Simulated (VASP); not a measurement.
# BaInSn (P-6m2) in VASP: relaxation of cell and atoms with PBE

Aim: the relaxation of cell and atoms of BaInSn with PBE.

Everything below comes from runs of VASP 6.6.1. Logs are shortened: lines on timing, memory, paths and dates and some standing lists are left out, and cuts for length are marked.

## 1. The cell of the first run

The structure is hexagonal, space group P-6m2 (No. 187). The conventional cell has a = 4.581 Å, b = 4.581 Å, c = 5.510 Å, α = 90.00°, β = 90.00°, γ = 120.00°. Ba (site symmetry -6m2) has 6 In at 3.82 Å and 6 Sn at 3.82 Å and 6 Ba at 4.58 Å within 5.0 Å. Within 3.5 Å of In (site symmetry -6m2) lie 3 Sn at 2.64 Å. Within 3.5 Å of Sn (site symmetry -6m2) lie 3 In at 2.64 Å.

## 2. Relaxation of cell and atoms, PBE

The input, INCAR:

```
SYSTEM = BaInSn
  PREC = Accurate
  ENCUT = 600
  EDIFF = 1E-6
  ISMEAR = 0
  SIGMA = 0.1
  LREAL = .False.
  LASPH = .True.
  NELM = 100
  ALGO = Normal
  ISIF = 3
  LWAVE = .False.
  LCHARG = .False.
  GGA = PE
  IBRION = 2
  NSW = 80
  EDIFFG = -0.01
```

The input, KPOINTS:

```
Automatic mesh
0
Gamma
  12 12 8
  0 0 0
```

The input, POSCAR:

```
BaInSn
1.0
    4.5809081023      0.0000000000      0.0000000000
   -2.2904540511      3.9671827890      0.0000000000
    0.0000000000      0.0000000000      5.5099668469
Ba In Sn
1 1 1
Direct
    0.0000000000      0.0000000000      0.0000000000
    0.3333333333      0.6666666667      0.5000000000
    0.6666666667      0.3333333333      0.5000000000
```

Potentials or basis: VASP PAW PBE potentials, release 64 (Ba_sv, In_d, Sn_d).

Started as:

```
cat potpaw_PBE.64/Ba_sv/POTCAR potpaw_PBE.64/In_d/POTCAR potpaw_PBE.64/Sn_d/POTCAR > POTCAR
mpirun -np 1 vasp_std > vasp.out
```

OUTCAR:

```text
SYSTEM = BaInSn
   PREC = Accurate
   ENCUT = 600
   EDIFF = 1E-6
   ISMEAR = 0
   LREAL = .False.
   LASPH = .True.
   NELM = 100
   ISIF = 3
   GGA = PE
   IBRION = 2
   NSW = 80
   EDIFFG = -0.01

 ion  position               nearest neighbor table
   1  0.000  0.000  0.000-   2 3.82   3 3.82   2 3.82   3 3.82   2 3.82   2 3.82   3 3.82   3 3.82
                             3 3.82   3 3.82   2 3.82   2 3.82
   2  0.333  0.667  0.500-   3 2.64   3 2.64   3 2.64   1 3.82   1 3.82   1 3.82   1 3.82   1 3.82
                             1 3.82
   3  0.667  0.333  0.500-   2 2.64   2 2.64   2 2.64   1 3.82   1 3.82   1 3.82   1 3.82   1 3.82
                             1 3.82

  LATTYP: Found a hexagonal cell.
 ALAT       =     4.5809081023
 C/A-ratio  =     1.2028110418

  Lattice vectors:

 A1 = (   4.5809081023,   0.0000000000,   0.0000000000)
 A2 = (  -2.2904540511,   3.9671827890,   0.0000000000)
 A3 = (   0.0000000000,   0.0000000000,   5.5099668469)

Analysis of symmetry for initial positions (statically):
=====================================================================
 Subroutine PRICEL returns:
 Original cell was already a primitive cell.

 Routine SETGRP: Setting up the symmetry group for a
 hexagonal supercell.

 Subroutine GETGRP returns: Found 12 space group operations
 (whereof 12 operations were pure point group operations)
 out of a pool of 24 trial point group operations.

The static configuration has the point symmetry D_3h.

Analysis of symmetry for dynamics (positions and initial velocities):
=====================================================================
 Subroutine PRICEL returns:
 Original cell was already a primitive cell.

 Routine SETGRP: Setting up the symmetry group for a
 hexagonal supercell.

 Subroutine GETGRP returns: Found 12 space group operations
 (whereof 12 operations were pure point group operations)
 out of a pool of 24 trial point group operations.

The dynamic configuration has the point symmetry D_3h.

 Subroutine INISYM returns: Found 12 space group operations
 (whereof 12 operations are pure point group operations),
 and found     1 'primitive' translations

----------------------------------------------------------------------------------------

                                     Primitive cell

  volume of cell :     100.1343

  direct lattice vectors                    reciprocal lattice vectors
     4.580908102  0.000000000  0.000000000     0.218297328  0.126034021  0.000000000
    -2.290454051  3.967182789  0.000000000     0.000000000  0.252068043  0.000000000
     0.000000000  0.000000000  5.509966847     0.000000000  0.000000000  0.181489295

  length of vectors
     4.580908102  4.580908102  5.509966847     0.252068043  0.252068043  0.181489295

  position of ions in fractional coordinates (direct lattice)
     0.000000000  0.000000000  0.000000000
     0.333333333  0.666666667  0.500000000
     0.666666667  0.333333333  0.500000000

  ion indices of the primitive-cell ions
   primitive index   ion index
                 1           1
                 2           2
                 3           3

----------------------------------------------------------------------------------------

 KPOINTS: Automatic mesh

Automatic generation of k-mesh.
 Grid dimensions read from file:
 generate k-points for:   12   12    8

 Generating k-lattice:

  Cartesian coordinates                     Fractional coordinates (reciprocal lattice)
     0.018191444  0.010502835  0.000000000     0.083333333 -0.000000000  0.000000000
     0.000000000  0.021005670  0.000000000     0.000000000  0.083333333  0.000000000
     0.000000000  0.000000000  0.022686162     0.000000000  0.000000000  0.125000000

  Length of vectors
     0.021005670  0.021005670  0.022686162

  Shift w.r.t. Gamma in fractional coordinates (k-lattice)
     0.000000000  0.000000000  0.000000000

 Subroutine IBZKPT returns following result:
 ===========================================

 Found     95 irreducible k-points:

 Following reciprocal coordinates:
            Coordinates               Weight
  0.000000  0.000000  0.000000      1.000000
  0.083333  0.000000  0.000000      6.000000
  0.166667  0.000000  0.000000      6.000000
  0.250000 -0.000000  0.000000      6.000000
  0.333333  0.000000  0.000000      6.000000
  0.416667  0.000000  0.000000      6.000000
[... 16 lines left out ...]
  0.250000 -0.000000  0.125000     12.000000
  0.333333  0.000000  0.125000     12.000000
 [... further k-points ...]
   k-points           NKPTS =     95   k-points in BZ     NKDIM =     95   number of bands    NBANDS=     22
   number of dos      NEDOS =    301   number of ions     NIONS =      3
   total plane-waves  NPLWV =  76800
   dimension x,y,z NGX =    40 NGY =   40 NGZ =   48
   dimension x,y,z NGXF=    80 NGYF=   80 NGZF=   96
   ions per type =               1   1   1
   NGX,Y,Z   is equivalent  to a cutoff of  14.52, 14.52, 14.48 a.u.
   NGXF,Y,Z  is equivalent  to a cutoff of  29.03, 29.03, 28.96 a.u.
 SYSTEM =  BaInSn
   PREC   = accura    normal or accurate (medium, high low for compatibility)
   ISTART =      0    job   : 0-new  1-cont  2-samecut
   ICHARG =      2    charge: 1-file 2-atom 10-const
   ISPIN  =      1    spin polarized calculation?
   LNONCOLLINEAR =      F non collinear calculations
   LSORBIT =      F    spin-orbit coupling
   LASPH  =      T    aspherical Exc in radial PAW
   ENCUT  =  600.0 eV  44.10 Ry    6.64 a.u.   9.15  9.15 11.00*2*pi/ulx,y,z
   NELM   =    100;   NELMIN=  2; NELMDL= -5     # of ELM steps
   EDIFF  = 0.1E-05   stopping-criterion for ELM
   LREAL  =      F    real-space projection
   EDIFFG = -.1E-01   stopping-criterion for IOM
   NSW    =     80    number of steps for IOM
   IBRION =      2    ionic relax: 0-MD 1-quasi-New 2-CG
   NFREE  =      1    steps in history (QN), initial steepest desc. (CG)
   ISIF   =      3    stress and relaxation
   ISYM   =      2    0-nonsym 1-usesym 2-fastsym
   POTIM  = 0.5000    time-step for ionic-motion
   TEBEG  =    0.0;   TEEND  =   0.0 temperature during run
   PSTRESS=    0.0 pullay stress
   NELECT =      37.0000    total number of electrons
   NUPDOWN=      -1.0000    fix difference up-down
   EMIN   =  10.00;   EMAX   =-10.00  energy-range for DOS
   EFERMI =   0.00;   METHOD = LEGACY
   ISMEAR =     0;   SIGMA  =   0.10  broadening in eV -4-tet -1-fermi 0-gaus
   EFERMI_NEDOS =   21; number of points for ismear=-14 and -15
   IALGO  =     38    algorithm
   IMIX   =      4    mixing-type and parameters
     AMIX     =   0.40;   BMIX     =  1.00
     AMIX_MAG =   1.60;   BMIX_MAG =  1.00
  volume/ion in A,a.u.               =      33.38       225.25
  Fermi-wavevector in a.u.,A,eV,Ry     =   1.174756  2.219968 18.776755  1.380053
  Thomas-Fermi vector in A             =   2.311148
   LORBIT       =      0    0 simple, 1 ext, 2 COOP (PROOUT), +10 PAW based schemes
   GGA     = PE    functional components
   LHFCALC =     F    Hartree Fock is set to
   AEXX    =    0.0000 exact exchange contribution
   IVDW    =     0    specifies the selected vdW correction
   LEPSILON=     F    determine dielectric tensor
   LRPA    =     F    only Hartree local field effects (RPA)
 conjugate gradient relaxation of ions
 non-spin polarized calculation
 Gauss-broadening in eV      SIGMA  =   0.10
  energy-cutoff  :      600.00
  volume of cell :      100.13
 maximum number of plane-waves:      3362
 NGX is ok and might be reduce to    40
   NGX = 19   NGY = 19   NGZ = 23

--------------------------------------- Ionic step        1  -------------------------------------------

 number of electron      37.0000000 magnetization

 Free energy of the ion-electron system (eV)
  ---------------------------------------------------
  ext. energy  EPLUGINS =         0.00000000
  ---------------------------------------------------
  free energy    TOTEN  =        -9.39605403 eV

  energy without entropy =       -9.38987647  energy(sigma->0) =       -9.39296525

------------------------ aborting loop because EDIFF is reached ----------------------------------------

  FORCE on cell =-STRESS in cart. coord.  units (eV):
  Direction    XX          YY          ZZ          XY          YZ          ZX
  --------------------------------------------------------------------------------------
  -------------------------------------------------------------------------------------
  Total        5.6112166      5.6112166     -0.7799771      0.0000000      0.0000000     -0.0000000
  in kB       89.7810834     89.7810834    -12.4798585      0.0000000      0.0000000     -0.0000000
  external PRESSURE =      55.6941028 kB  Pullay stress =       0.0000000 kB
[... 96 lines left out ...]
  energy  without entropy=       -9.7502544933  energy(sigma->0) =       -9.75467569

--------------------------------------- Ionic step        4  -------------------------------------------

 number of electron      37.0000000 magnetization

 E-fermi :   4.4095     XC(G=0):  -8.7416

 val. band max:        4.3815385428   @ k =   0.0833   0.0000   0.2500
 cond. band min:       4.4332310291   @ k =   0.0833   0.0000   0.3750
 fundamental gap:      0.0516924862
 Fermi energy:         4.4094708481

 k-point     1 :       0.0000    0.0000    0.0000
  band No.  band energies     occupation
      1     -24.2055      2.00000
      2     -17.0005      2.00000
      3     -17.0005      2.00000
      4     -16.9273      2.00000
      5     -16.9248      2.00000
      6     -16.9248      2.00000
[... 773 lines left out ...]
  energy  without entropy=       -9.8070539356  energy(sigma->0) =       -9.81095962

--------------------------------------- Ionic step        9  -------------------------------------------

 number of electron      37.0000001 magnetization

 Free energy of the ion-electron system (eV)
  ---------------------------------------------------
  ext. energy  EPLUGINS =         0.00000000
  ---------------------------------------------------
  free energy    TOTEN  =        -9.81515836 eV

  energy without entropy =       -9.80743065  energy(sigma->0) =       -9.81129450

 E-fermi :   4.6299     XC(G=0):  -8.9673

 val. band max:        4.6287237559   @ k =   0.3333   0.0833   0.1250
 cond. band min:       4.6620546740   @ k =   0.2500  -0.0000   0.1250
 fundamental gap:      0.0333309181
 Fermi energy:         4.6299035717

 k-point     1 :       0.0000    0.0000    0.0000
  band No.  band energies     occupation
      1     -23.6840      2.00000
      2     -16.6837      2.00000
      3     -16.6837      2.00000
      4     -16.6018      2.00000
      5     -16.6018      2.00000
      6     -16.5981      2.00000
[... 621 lines left out ...]
  FREE ENERGIE OF THE ION-ELECTRON SYSTEM (eV)
  ---------------------------------------------------
  free  energy   TOTEN  =        -9.8151583564 eV

  energy  without entropy=       -9.8074306524  energy(sigma->0) =       -9.81129450

 reached required accuracy - stopping structural energy minimisation
```

It took 14 min on 1 thread of AMD EPYC 9R45 (Zen 5), shared host; peak memory 0.47 GiB.

What came out:

| Quantity | Value |
| --- | --- |
| Free energy | -9.8152 eV |
| Relaxed volume | 36.28 Å³/atom |
| Relaxed cell | a = 4.961 Å, b = 4.961 Å, c = 5.107 Å, α = 90.00°, β = 90.00°, γ = 120.00° |
| Space group after relaxing (to 0.1 Å) | P-6m2 (No. 187) |
| Energy gained by relaxing | 139.7 meV/atom |
| Ionic steps | 9 |
| Pressure after relaxing | 0.0 GPa |
| Band gap on the k mesh | zero (an odd number of electrons rules out a gap without spin polarisation) |

The path:
| step | energy change (eV) | largest force (eV/Å) | pressure (GPa) | volume (Å³) |
| --- | --- | --- | --- | --- |
| 1 | 0.0000 | 0.0000 | 5.57 | 100.13 |
| 2 | -0.3525 | 0.0000 | -1.65 | 117.53 |
| 3 | -0.3630 | 0.0000 | -0.81 | 114.11 |
| 4 | -0.3632 | 0.0000 | -0.90 | 114.45 |
| 5 | -0.3995 | 0.0000 | -0.50 | 111.86 |
| 6 | -0.4180 | 0.0000 | 0.01 | 108.98 |
| 7 | -0.4188 | 0.0000 | 0.16 | 108.23 |
| 8 | -0.4188 | 0.0000 | 0.12 | 108.35 |
| 9 | -0.4191 | 0.0000 | -0.03 | 108.84 |

Final structure:
```
Ba In Sn
1.0
     4.96060    0.00000    0.00000
    -2.48030    4.29600    0.00000
     0.00000    0.00000    5.10710
Ba In Sn
1 1 1
Cartesian
  0.0000 0.0000 0.0000
  0.0000 2.8640 2.5536
  2.4803 1.4320 2.5536
```

Caveat: spin-orbit coupling is left out, which moves the levels of the heavy elements.

The gap in the log of VASP goes by the Fermi energy; the results here count the filled bands.